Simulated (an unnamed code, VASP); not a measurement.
## SiNi in two plane-wave programs

One calculation is typed for both programs; each brings its own data sets. How far apart do they land? Of the first pair: The cell is taken from a series of runs on this material, whose earlier steps may have relaxed, scaled, displaced or heated it; both programs get it as it stands.

Method: plane waves, with VASP 6.6.1 beside it; PBE with D3(BJ) and BLYP, in the unnamed code.

## Step 1: Starting point

Symmetry: Pmmn, No. 59, orthorhombic system. The conventional cell has a = 2.943 Å, b = 3.280 Å, c = 4.677 Å, α = 90.00°, β = 90.00°, γ = 90.00°. Nearest to Si lie 6 Ni at 2.34 to 2.37 Å. Nearest to Ni lie 6 Si at 2.34 to 2.37 Å. Farther neighbours are not listed.

## Step 2: unnamed code: relaxation of cell and atoms, PBE with D3(BJ)

The unnamed code runs on its default PAW (the set named soft_2) files.

The relaxed volume is the usual yardstick between codes: in a stiff, nearly cubic crystal its relative difference is about their pressure difference at one cell divided by the bulk modulus.

The input, input.yaml:

```yaml
crystal:
  lattice:
    - [2.94277066, 0.0, 0.0]
    - [0.0, 3.28032554, 0.0]
    - [0.0, 0.0, 4.67744676]
  atoms:
    - { symbol: Si, position: [0.0, 0.0, 0.15685684] }
    - { symbol: Si, position: [0.5, 0.5, 0.84314316] }
    - { symbol: Ni, position: [0.0, 0.0, 0.65750441] }
    - { symbol: Ni, position: [0.5, 0.5, 0.34249559] }
kpoints:
  mp_grid: { grid: [12, 10, 8] }
hamiltonian:
  xc: pbe
  dispersion: d3bj
scf:
  occupations: { method: gaussian, width: 0.1 }
output:
  forces: true
  stress: true
  eigenvalues: true
relax:
  adjacent_minimum: "off"
  f_tol: 0.005
  max_steps: 60
  cell: { stress_tol: 0.03 }
```

Started as:

```
$ dft run input.yaml --threads 4 --pin off --max-ram 8192MiB --backend cpu --events-out ev --progress --plain --runs-dir out
```

Numbers of over 12 decimals in the logs are rounded to 6 here.

Output:

```text
Engine: dft, aarch64-unknown-linux-gnu
Pseudopotentials: kind: paw
Pseudopotential: Si, paw, valence charge 4, recommended cutoff 420 eV (normal), Si.paw
Pseudopotential: Ni, paw, valence charge 18, recommended cutoff 420 eV (normal), Ni.paw
Functional definition: PBE
  parameter kappa = 0.804
  parameter beta = 0.066725
  exchange = pbe_x(kappa = kappa, mu = beta*pi^2/3)
  correlation = pbe_c(beta = beta)
Crystal: 4 atoms, lattice volume = 45.153 Å³
Basis set: ecut = 420 eV, 893 PW (Γ), exchange–correlation on 40×48×64 points (8 copies of the dense FFT grid, shifted against one another)
Bands: 27, of which v1, the nominal top of the filled ones, is band 22 counted from 1 (21 counted from 0)
Symmetry: 8 space group operations
Space group: Pmmn (ITA 59), of the structure as read, at distance tolerance 3.6e-5 Å
k-points: 210 of 960
Non-local potential: Si, projectors of the file, l = 0: 2, l = 1: 2, l = 2: 2
Non-local potential: Ni, projectors of the file, l = 0: 3, l = 1: 2, l = 2: 3, l = 3: 1
PAW form: soft (Blöchl's): semilocal exchange-correlation on the pseudo side does not see the compensation charge
PAW one-centre angular grid: Si, 110 points (default); XC on 64 Gauss nodes
PAW one-centre angular grid: Ni, 590 points (default); XC on 64 Gauss nodes
Initial density: superposition of atomic densities (neutral atoms: chi_scale 0, normalization atom), corrected by the library's trained network
Initial wavefunctions: pseudopotential atomic-orbital guess
Functional: x = pbe(κ = 0.804, μ = 0.219515), c = pbe(β = 0.066725)
SCF iter   1: F=—  HF=-12954.843973 eV  |F-HF|=—  |Δ(HF+E_count)|=         —  Δρ=5.24e-3  dr2=5.40e-3  ethr=1.77e-3  ⟨swp⟩=5.3  Hψ=23775  notcnv=0
preconditioner: auto → Kerker (q_TF=auto, 2.717 Å⁻¹)  [metal: Δε(μ)=0.041 eV  Ē_g=7.630 eV  σ=0.100 eV  W_gap=0.22  n_scr=16 (ndim 8)  ℏωp=29.2 eV  f_vac=0.000  D(μ)=0.97/eV (n_scr^D=4)]
SCF iter   2: F=—  HF=-12954.842861 eV  |F-HF|=—  |Δ(HF+E_count)|=   1.11e-3  Δρ=2.50e-3  dr2=1.61e-3  ethr=1.23e-5  ⟨swp⟩=2.0  Hψ=9836  notcnv=0
SCF iter   3: F=—  HF=-12954.842498 eV  |F-HF|=—  |Δ(HF+E_count)|=   3.62e-4  Δρ=7.77e-4  dr2=2.63e-4  ethr=3.65e-6  ⟨swp⟩=2.3  Hψ=8353  notcnv=0
SCF iter   4: F=—  HF=-12954.842454 eV  |F-HF|=—  |Δ(HF+E_count)|=   4.40e-5  Δρ=1.94e-4  dr2=2.74e-5  ethr=5.97e-7  ⟨swp⟩=2.6  Hψ=9017  notcnv=0
SCF iter   5: F=—  HF=-12954.842433 eV  |F-HF|=—  |Δ(HF+E_count)|=   2.16e-5  Δρ=6.84e-5  dr2=2.21e-6  ethr=6.22e-8  ⟨swp⟩=2.0  Hψ=8135  notcnv=0
SCF iter   6: F=—  HF=-12954.842433 eV  |F-HF|=—  |Δ(HF+E_count)|=   2.75e-7  Δρ=1.78e-5  dr2=1.96e-7  ethr=5.03e-9  ⟨swp⟩=1.4  Hψ=6267  notcnv=0
SCF iter   7: F=-12954.842433 eV  HF=-12954.842433 eV  |F-HF|=6.45e-9  |Δ(HF+E_count)|=   2.86e-8  Δρ=5.23e-6  dr2=7.16e-9  ethr=2.27e-10  ⟨swp⟩=6.4  Hψ=23626  notcnv=0
SCF 1 converged in 7 iterations: F = -12954.842433 eV  dr2 = 7.16e-9
  greatest PAW one-centre occupation: 1.001 electrons in one spin orbital (limit 2), on the Ni atom at site 3 (counted from 0), in its partial waves of l = 1
relax step   1: F+E_penalty+E_count = -12954.84243251 eV  Δ(F+E_penalty+E_count) = +0.000e0 eV  max|allowed force component| = 3.023e-2 eV/Å  Δτ_max = 0.0000 Å  P = -0.447 GPa  Ω = 45.153 Å³  (7 SCF iters, dr2 threshold 1.00e-7 eV, accepted)
[...]
relax step   2: F+E_penalty+E_count = -12954.84283517 eV  Δ(F+E_penalty+E_count) = -4.027e-4 eV  max|allowed force component| = 1.293e-2 eV/Å  Δτ_max = 0.0016 Å  P = -0.190 GPa  Ω = 45.067 Å³  energy of the carried Pulay correction = +2.819e-5 eV  (6 SCF iters, dr2 threshold 4.00e-7 eV, accepted)
[...]
relax step   3: F+E_penalty+E_count = -12954.84294352 eV  Δ(F+E_penalty+E_count) = -1.084e-4 eV  max|allowed force component| = 3.874e-3 eV/Å  Δτ_max = 0.0010 Å  P = +0.007 GPa  Ω = 45.004 Å³  energy of the carried Pulay correction = +4.910e-5 eV  (6 SCF iters, dr2 threshold 2.71e-7 eV, accepted)
[...]
relax step   4: F+E_penalty+E_count = -12954.84289730 eV  Δ(F+E_penalty+E_count) = +4.623e-5 eV  max|allowed force component| = 3.857e-3 eV/Å  Δτ_max = 0.0000 Å  P = +0.007 GPa  Ω = 45.004 Å³  stress off target by 2.71e-2 GPa  SCF on the basis re-selected at this cell (its energy is not comparable with the rows above)  (9 SCF iters)
basis re-selected at this cell: Δ(F+E_penalty+E_count) = +4.623e-5 eV, ΔP = +0.000 GPa vs the last step (what re-selecting the basis moved, of the pressure what is left beyond the Pulay correction that the steps carried, after the strain that the cell walked since its last selection, with what the two solves' SCF thresholds leave and, on support functions, any second-order correction that the steps lacked; it is no m [...]
SCF converged after 9 iterations
Free energy (F): -12954.842897 eV
Harris-Foulkes:  -12954.842897 eV  (|F-HF|=0.00e0)
Internal energy: -12954.837949 eV  (E = F + TS)
E sigma→0 (E₀):  -12954.840423 eV
Entropy (-TS):   -0.004949 eV (-1.237 meV/atom)
Fermi energy:    16.368803 eV
--- Per-component energies (eV) ---
  E_band       = -587.786397
  E_kinetic    = 659.850138
  E_local      = -8857.190120  (includes V_loc(G=0)·N_el)
  E_nonlocal   = 1320.972333
  E_hartree    = 3834.069423
  E_xc         = -286.160899
  E_vxc        = -320.616539  (∫ρ·V_xc dr)
  E_paw        = -4286.599700  (= ΣΔE_a)
  E_vpaw       = -1058.942158  (= ΣTr[D̂ρ^β])
  E_aug_tail   = 0.001103  (compensation charges beyond the density's cutoff)
  E_ewald      = -5337.779482
  E_disp       = -2.000747  (pairwise vdW)
  E_smearing   = -0.004949  (= −TS)
  E_closure    = 0.000000  (closes the sum)
  Σ components = -12954.842897   (vs F -12954.842897, Δ=0.00e0)
--- Forces (eV/Å), atoms counted from 1 ---
  atom   1  Si     0.00000000     0.00000000     0.00385715
  atom   2  Si    -0.00000000    -0.00000000    -0.00385715
  atom   3  Ni     0.00000000    -0.00000000    -0.00047334
  atom   4  Ni    -0.00000000     0.00000000     0.00047334
  max |Σ_I F_I| component: 0.00e0 eV/Å
--- Stress (GPa, compression-positive) ---
       -0.014677       0.000000       0.000000
        0.000000       0.009318       0.000000
        0.000000       0.000000       0.027077
  P = ⅓ Tr σ = 0.0072 GPa (0.072 kbar)
--- Band table (eV; the first three rows and the last of 210) ---
  k-point 0: bands = [... 18 lower, 14.0753, 14.3851, 14.4034, 15.0053, 17.7297, 19.1211, 21.5944, 22.0298, ... 1 higher]
  k-point 1: bands = [... 18 lower, 14.0221, 14.3783, 14.6933, 15.2733, 17.9003, 19.0690, 21.0251, 21.9955, ... 1 higher]
  k-point 2: bands = [... 18 lower, 13.8973, 14.3613, 15.7015, 15.9063, 18.3633, 18.9445, 19.9561, 21.9122, ... 1 higher]
  k-point 209: bands = [... 18 lower, 14.2624, 14.2624, 14.9018, 14.9018, 16.0020, 16.0020, 17.4906, 17.4906, ... 1 higher]
--- Relaxed structure (3 steps of the walk, 3 accepted, 1 SCFs on fresh bases) ---
  F+E_penalty+E_count = -12954.84289730 eV   max|allowed force component| = 3.857e-3 eV/Å   (the final SCF, on the basis selected at the relaxed cell)
  cell:  # Å, volume = 45.0038 Å³
    - [2.931964, 0.0, 0.0]
    - [0.0, 3.281340, 0.0]
    - [0.0, 0.0, 4.677780]
  atoms:
    - { symbol: Si, position: [0.0, 0.0, 0.156488] }
    - { symbol: Si, position: [0.500000, 0.5, 0.843512] }
    - { symbol: Ni, position: [0.0, 0.0, 0.656960] }
    - { symbol: Ni, position: [0.500000, 0.5, 0.343040] }
```

It took 24 s on 4 threads of Arm Neoverse V2, shared host; peak memory 0.52 GiB.

## Step 3: VASP: relaxation of cell and atoms, PBE with D3(BJ)

The same cell, functional, mesh and smearing now go to VASP, with its own data sets.

Lines of VASP's logs that name or quote its potential files are left out.

The input, INCAR:

```
SYSTEM = SiNi
PREC = Accurate
ENCUT = 600
EDIFF = 1E-07
NELM = 120
ISMEAR = 0
SIGMA = 0.1
LREAL = .FALSE.
ALGO = Normal
GGA = PE
IVDW = 12
NBANDS = 20
LASPH = .TRUE.
LORBIT = 11
LWAVE = .FALSE.
LCHARG = .FALSE.
ISIF = 3
IBRION = 2
NSW = 80
EDIFFG = -0.005
GGA_COMPAT = .FALSE.
NELMIN = 4
KPAR = 2
```

The input, POSCAR:

```
SiNi
1.0
    2.9427710000      0.0000000000      0.0000000000
    0.0000000000      3.2803260000      0.0000000000
    0.0000000000      0.0000000000      4.6774470000
Si Ni
2 2
Direct
    0.0000000000      0.0000000000      0.1568569350
    0.4999998301      0.5000000000      0.8431430650
    0.0000000000      0.0000000000      0.6575044036
    0.4999998301      0.5000000000      0.3424955964
```

The input, KPOINTS:

```
Automatic mesh
0
Gamma
12 10 8
0 0 0
```

Potentials, in the order of the species: Si and Ni (PBE family, release 64).

Started as:

```
$ mpirun -np 2 vasp_std
```

Output:

```text
[banner, memory and clock lines left out]
running    2 mpi-ranks, on    1 nodes
 distrk:  each k-point on    1 cores,    2 groups
 distr:  one band on    1 cores,    1 groups

 POSCAR found type information on POSCAR SiNi
 POSCAR found :  2 types and       4 ions
 LDA part: xc-table for (Slater+PW92), standard interpolation
 POSCAR, INCAR and KPOINTS ok, starting setup
 FFT: planning ... GRIDC
 FFT: planning ... GRID_SOFT
 FFT: planning ... GRID
 WAVECAR not read
 entering main loop
       N       E                     dE             d eps       ncg     rms          rms(c)
DAV:   1     0.153423976274E+03    0.15342E+03   -0.13846E+04  8408   0.186E+03
DAV:   2    -0.184314255057E+02   -0.17186E+03   -0.16454E+03  8412   0.323E+02
DAV:   3    -0.268300314345E+02   -0.83986E+01   -0.81521E+01  9736   0.858E+01
DAV:   4    -0.270509279922E+02   -0.22090E+00   -0.22033E+00  9908   0.125E+01
DAV:   5    -0.270576853716E+02   -0.67574E-02   -0.67564E-02 10112   0.229E+00    0.199E+01
DAV:   6    -0.317133687014E+02   -0.46557E+01   -0.67084E+01  9764   0.158E+02    0.262E+01
DAV:   7    -0.235867471624E+02    0.81266E+01   -0.23156E+01  9372   0.100E+02    0.414E+00
DAV:   8    -0.236306888536E+02   -0.43942E-01   -0.23721E+00 12680   0.161E+01    0.246E+00
DAV:   9    -0.235836665116E+02    0.47022E-01   -0.18819E-01 10888   0.706E+00    0.446E-01
DAV:  10    -0.235832815285E+02    0.38498E-03   -0.56575E-03 10020   0.842E-01    0.267E-01
DAV:  11    -0.235828503915E+02    0.43114E-03   -0.87158E-04 12584   0.479E-01    0.545E-02
DAV:  12    -0.235828467920E+02    0.35995E-05   -0.66132E-05  9524   0.627E-02    0.331E-02
DAV:  13    -0.235828360811E+02    0.10711E-04   -0.12070E-05 12860   0.544E-02    0.130E-02
DAV:  14    -0.235828351517E+02    0.92941E-06   -0.36174E-06 13008   0.173E-02    0.320E-03
DAV:  15    -0.235828347457E+02    0.40599E-06   -0.19499E-07  5480   0.739E-03    0.133E-03
DAV:  16    -0.235828348937E+02   -0.14804E-06   -0.70470E-08  4844   0.459E-03    0.310E-04
DAV:  17    -0.235828349037E+02   -0.99858E-08   -0.22209E-08  4732   0.214E-03
   1 F= -.25576691E+02 E0= -.25574242E+02  d E =-.255767E+02
[... from here on, the cycles between the ionic steps are left out ...]
   2 F= -.25577180E+02 E0= -.25574724E+02  d E =-.489661E-03
   3 F= -.25577191E+02 E0= -.25574736E+02  d E =-.500263E-03
   4 F= -.25577300E+02 E0= -.25574819E+02  d E =-.109018E-03
   5 F= -.25577310E+02 E0= -.25574835E+02  d E =-.118870E-03
   6 F= -.25577310E+02 E0= -.25574835E+02  d E =-.118880E-03
   7 F= -.25577341E+02 E0= -.25574854E+02  d E =-.308414E-04
   8 F= -.25577354E+02 E0= -.25574850E+02  d E =-.437503E-04
 curvature:  -1.20 expect dE=-0.141E-04 dE for cont linesearch -0.794E-08
 trial: gam= 0.30198 g(F)=  0.748E-05 g(S)=  0.426E-05 ort =-0.563E-06 (trialstep = 0.117E+01)
 search vector abs. value=  0.158E-04
 bond charge predicted
       N       E                     dE             d eps       ncg     rms          rms(c)
DAV:   1    -0.235765195602E+02    0.27404E-03   -0.91309E-04  9132   0.281E-01    0.449E-02
DAV:   2    -0.235765194838E+02    0.76412E-07   -0.22102E-04  9596   0.283E-01    0.413E-02
DAV:   3    -0.235764953013E+02    0.24182E-04   -0.96020E-05  9572   0.195E-01    0.165E-02
DAV:   4    -0.235764915720E+02    0.37293E-05   -0.91073E-06 11360   0.402E-02    0.284E-03
DAV:   5    -0.235764915060E+02    0.66051E-07   -0.10214E-06  9796   0.149E-02    0.127E-03
DAV:   6    -0.235764914913E+02    0.14626E-07   -0.10261E-07  4564   0.476E-03
   9 F= -.25577363E+02 E0= -.25574859E+02  d E =-.973583E-05
 trial-energy change:   -0.000010  1 .order   -0.000009   -0.000014   -0.000005
 step:   1.8902(harm=  1.8902)  dis= 0.00062  next Energy=   -25.577365 (dE=-0.109E-04)
 reached required accuracy - stopping structural energy minimisation
```

Parts of OUTCAR (step 3):

```text
ion  position               nearest neighbor table
   1  0.000  0.000  0.157-   3 2.34   3 2.34   4 2.37   4 2.37   4 2.37   4 2.37   2 2.65   2 2.65
                             2 2.65   2 2.65
   2  0.500  0.500  0.843-   4 2.34   4 2.34   3 2.37   3 2.37   3 2.37   3 2.37   1 2.65   1 2.65
                             1 2.65   1 2.65
   3  0.000  0.000  0.658-   1 2.34   1 2.34   2 2.37   2 2.37   2 2.37   2 2.37   4 2.65   4 2.65
                             4 2.65   4 2.65
   4  0.500  0.500  0.342-   2 2.34   2 2.34   1 2.37   1 2.37   1 2.37   1 2.37   3 2.65   3 2.65
                             3 2.65   3 2.65

  LATTYP: Found a simple orthorhombic cell.
 ALAT       =     2.9427710000
 B/A-ratio  =     1.1147065130
 C/A-ratio  =     1.5894702646

 Subroutine GETGRP returns: Found  8 space group operations
 (whereof  4 operations were pure point group operations)

The static configuration has the point symmetry C_2v.
 The point group associated with its full space group is D_2h.

 Found    210 irreducible k-points:

   k-points           NKPTS =    210   k-points in BZ     NKDIM =    210   number of bands    NBANDS=     20

   dimension x,y,z NGX =    24 NGY =   28 NGZ =   40
   dimension x,y,z NGXF=    48 NGYF=   56 NGZF=   80

   ENCUT  =  600.0 eV  44.10 Ry    6.64 a.u.   5.88  6.55  9.34*2*pi/ulx,y,z

   NELECT =      28.0000    total number of electrons

 k-points in reciprocal lattice and weights: Automatic mesh
   0.00000000  0.00000000  0.00000000       0.001
   0.08333333  0.00000000  0.00000000       0.002
   0.16666667  0.00000000  0.00000000       0.002
   0.25000000  0.00000000  0.00000000       0.002
   0.33333333  0.00000000  0.00000000       0.002
   0.41666667  0.00000000  0.00000000       0.002
   0.50000000  0.00000000  0.00000000       0.001
   0.00000000  0.10000000  0.00000000       0.002
   0.08333333  0.10000000  0.00000000       0.004
[...]
0.41666667  0.50000000  0.50000000       0.002
   0.50000000  0.50000000  0.50000000       0.001

 Edisp (eV)   -2.00056

 average (electrostatic) potential at core
       1 -78.3189       2 -78.3188       3 -80.4319       4 -80.4319

 E-fermi :  11.7547

 k-point     1 :       0.0000    0.0000    0.0000
  band No.  band energies     occupation
    ...
     10       9.0729      2.00000
     11       9.4676      2.00000
     12       9.7737      2.00000
     13       9.7950      2.00000
     14      10.4199      2.00000
     15      13.1601      0.00000
     16      14.5120      0.00000
     17      16.9991      0.00000
     18      17.4445      0.00000
     19      19.2051      0.00000
    ...

 k-point     2 :       0.0833    0.0000    0.0000
  band No.  band energies     occupation
    ...
     10       9.2417      2.00000
     11       9.4183      2.00000
     12       9.5199      2.00000
     13       9.7717      2.00000
     14      10.8456      2.00000
     15      12.3613      0.00000
     16      14.6016      0.00000
     17      17.0964      0.00000
     18      18.4041      0.00000
     19      18.4161      0.00000
    ...

 k-point     3 :       0.1667    0.0000    0.0000
  band No.  band energies     occupation
    ...
     11       9.4061      2.00000
     12       9.5443      2.00000
     13       9.7784      2.00000
     14      11.2530      2.00000
     15      11.5430      1.99724
     16      14.8511      0.00000
     17      16.9723      0.00000
     18      17.3634      0.00000
     19      17.8308      0.00000
     20      20.1796      0.00000

 Edisp (eV)   -2.00087

  Total      -0.01255    -0.00479     0.00388     0.00000     0.00000     0.00000
  in kB      -0.44699    -0.17067     0.13800     0.00000     0.00000     0.00000
  external pressure =       -0.16 kB  Pullay stress =        0.00 kB

  energy-cutoff  :      600.00
  volume of cell :       44.99
      direct lattice vectors                 reciprocal lattice vectors
     2.929950952  0.000000000  0.000000000     0.341302642  0.000000000  0.000000000
     0.000000000  3.281134225  0.000000000     0.000000000  0.304772658  0.000000000
     0.000000000  0.000000000  4.679797971     0.000000000  0.000000000  0.213684438

 POSITION                                       TOTAL-FORCE (eV/Angst)
 -----------------------------------------------------------------------------------
      0.00000      0.00000      0.73218         0.000000      0.000000      0.002097
      1.46497      1.64057      3.94761         0.000000      0.000000     -0.002097
      0.00000      0.00000      3.07370         0.000000      0.000000      0.002364
      1.46497      1.64057      1.60610         0.000000      0.000000     -0.002364
 -----------------------------------------------------------------------------------
    total drift:                                0.000019     -0.000000      0.000035

  FREE ENERGIE OF THE ION-ELECTRON SYSTEM (eV)
  ---------------------------------------------------
  free  energy   TOTEN  =       -25.5773633651 eV

  energy  without entropy=      -25.5723551626  energy(sigma->0) =      -25.57485926

 reached required accuracy - stopping structural energy minimisation

 total charge
# of ion       s       p       d       tot
------------------------------------------
    1        0.746   0.873   0.000   1.620
    2        0.746   0.873   0.000   1.620
    3        0.485   0.631   8.477   9.593
    4        0.485   0.631   8.477   9.593
--------------------------------------------------
tot          2.462   3.008  16.955  22.425

[... 3 further parts left out ...]
```

This run has no spin polarisation, so a moment on Ni, if there is one, isn't seen. Dispersion corrections of this kind ignore metallic screening and tend to overbind metals. The run keeps the 8 symmetry operations of its start, so it cannot find a distortion of lower symmetry.

## Step 4: Side by side

Known differences besides the potentials themselves: the data sets hold 44 valence electrons in the unnamed code (on its default PAW (the set named soft_2) files) and 28 in VASP; the cutoff is 420 eV in the unnamed code and 600 eV in VASP; the unnamed code adds a Pulay correction to the stress that steers its cell, VASP none. Total energies have different zeros and are not compared.

The two programs side by side:

```csv
quantity,unnamed code,VASP,difference
volume (Å³),45.00,44.99,+0.03 %
"edge a after relaxation, in the typed setting (Å)",2.932,2.930,+0.07 %
"edge b after relaxation, in the typed setting (Å)",3.281,3.281,+0.01 %
"edge c after relaxation, in the typed setting (Å)",4.678,4.680,-0.04 %
```

(Continued in part 2 of 2.)

[Lines on the potential files, build, host, timing and source positions are cut from VASP's logs without a mark.]

[Logs are printed without paths, hosts, clocks, repeated set-up lines and the standing remarks that a program may print on its own settings, such as how far it seeks lower states.]

[Hosts, paths, dates, database ids (printed as entryN), source tags and the programs' standing remarks are cut or masked in the printed files.]

[VASP runs that did not converge can be left out without a line of their own.]
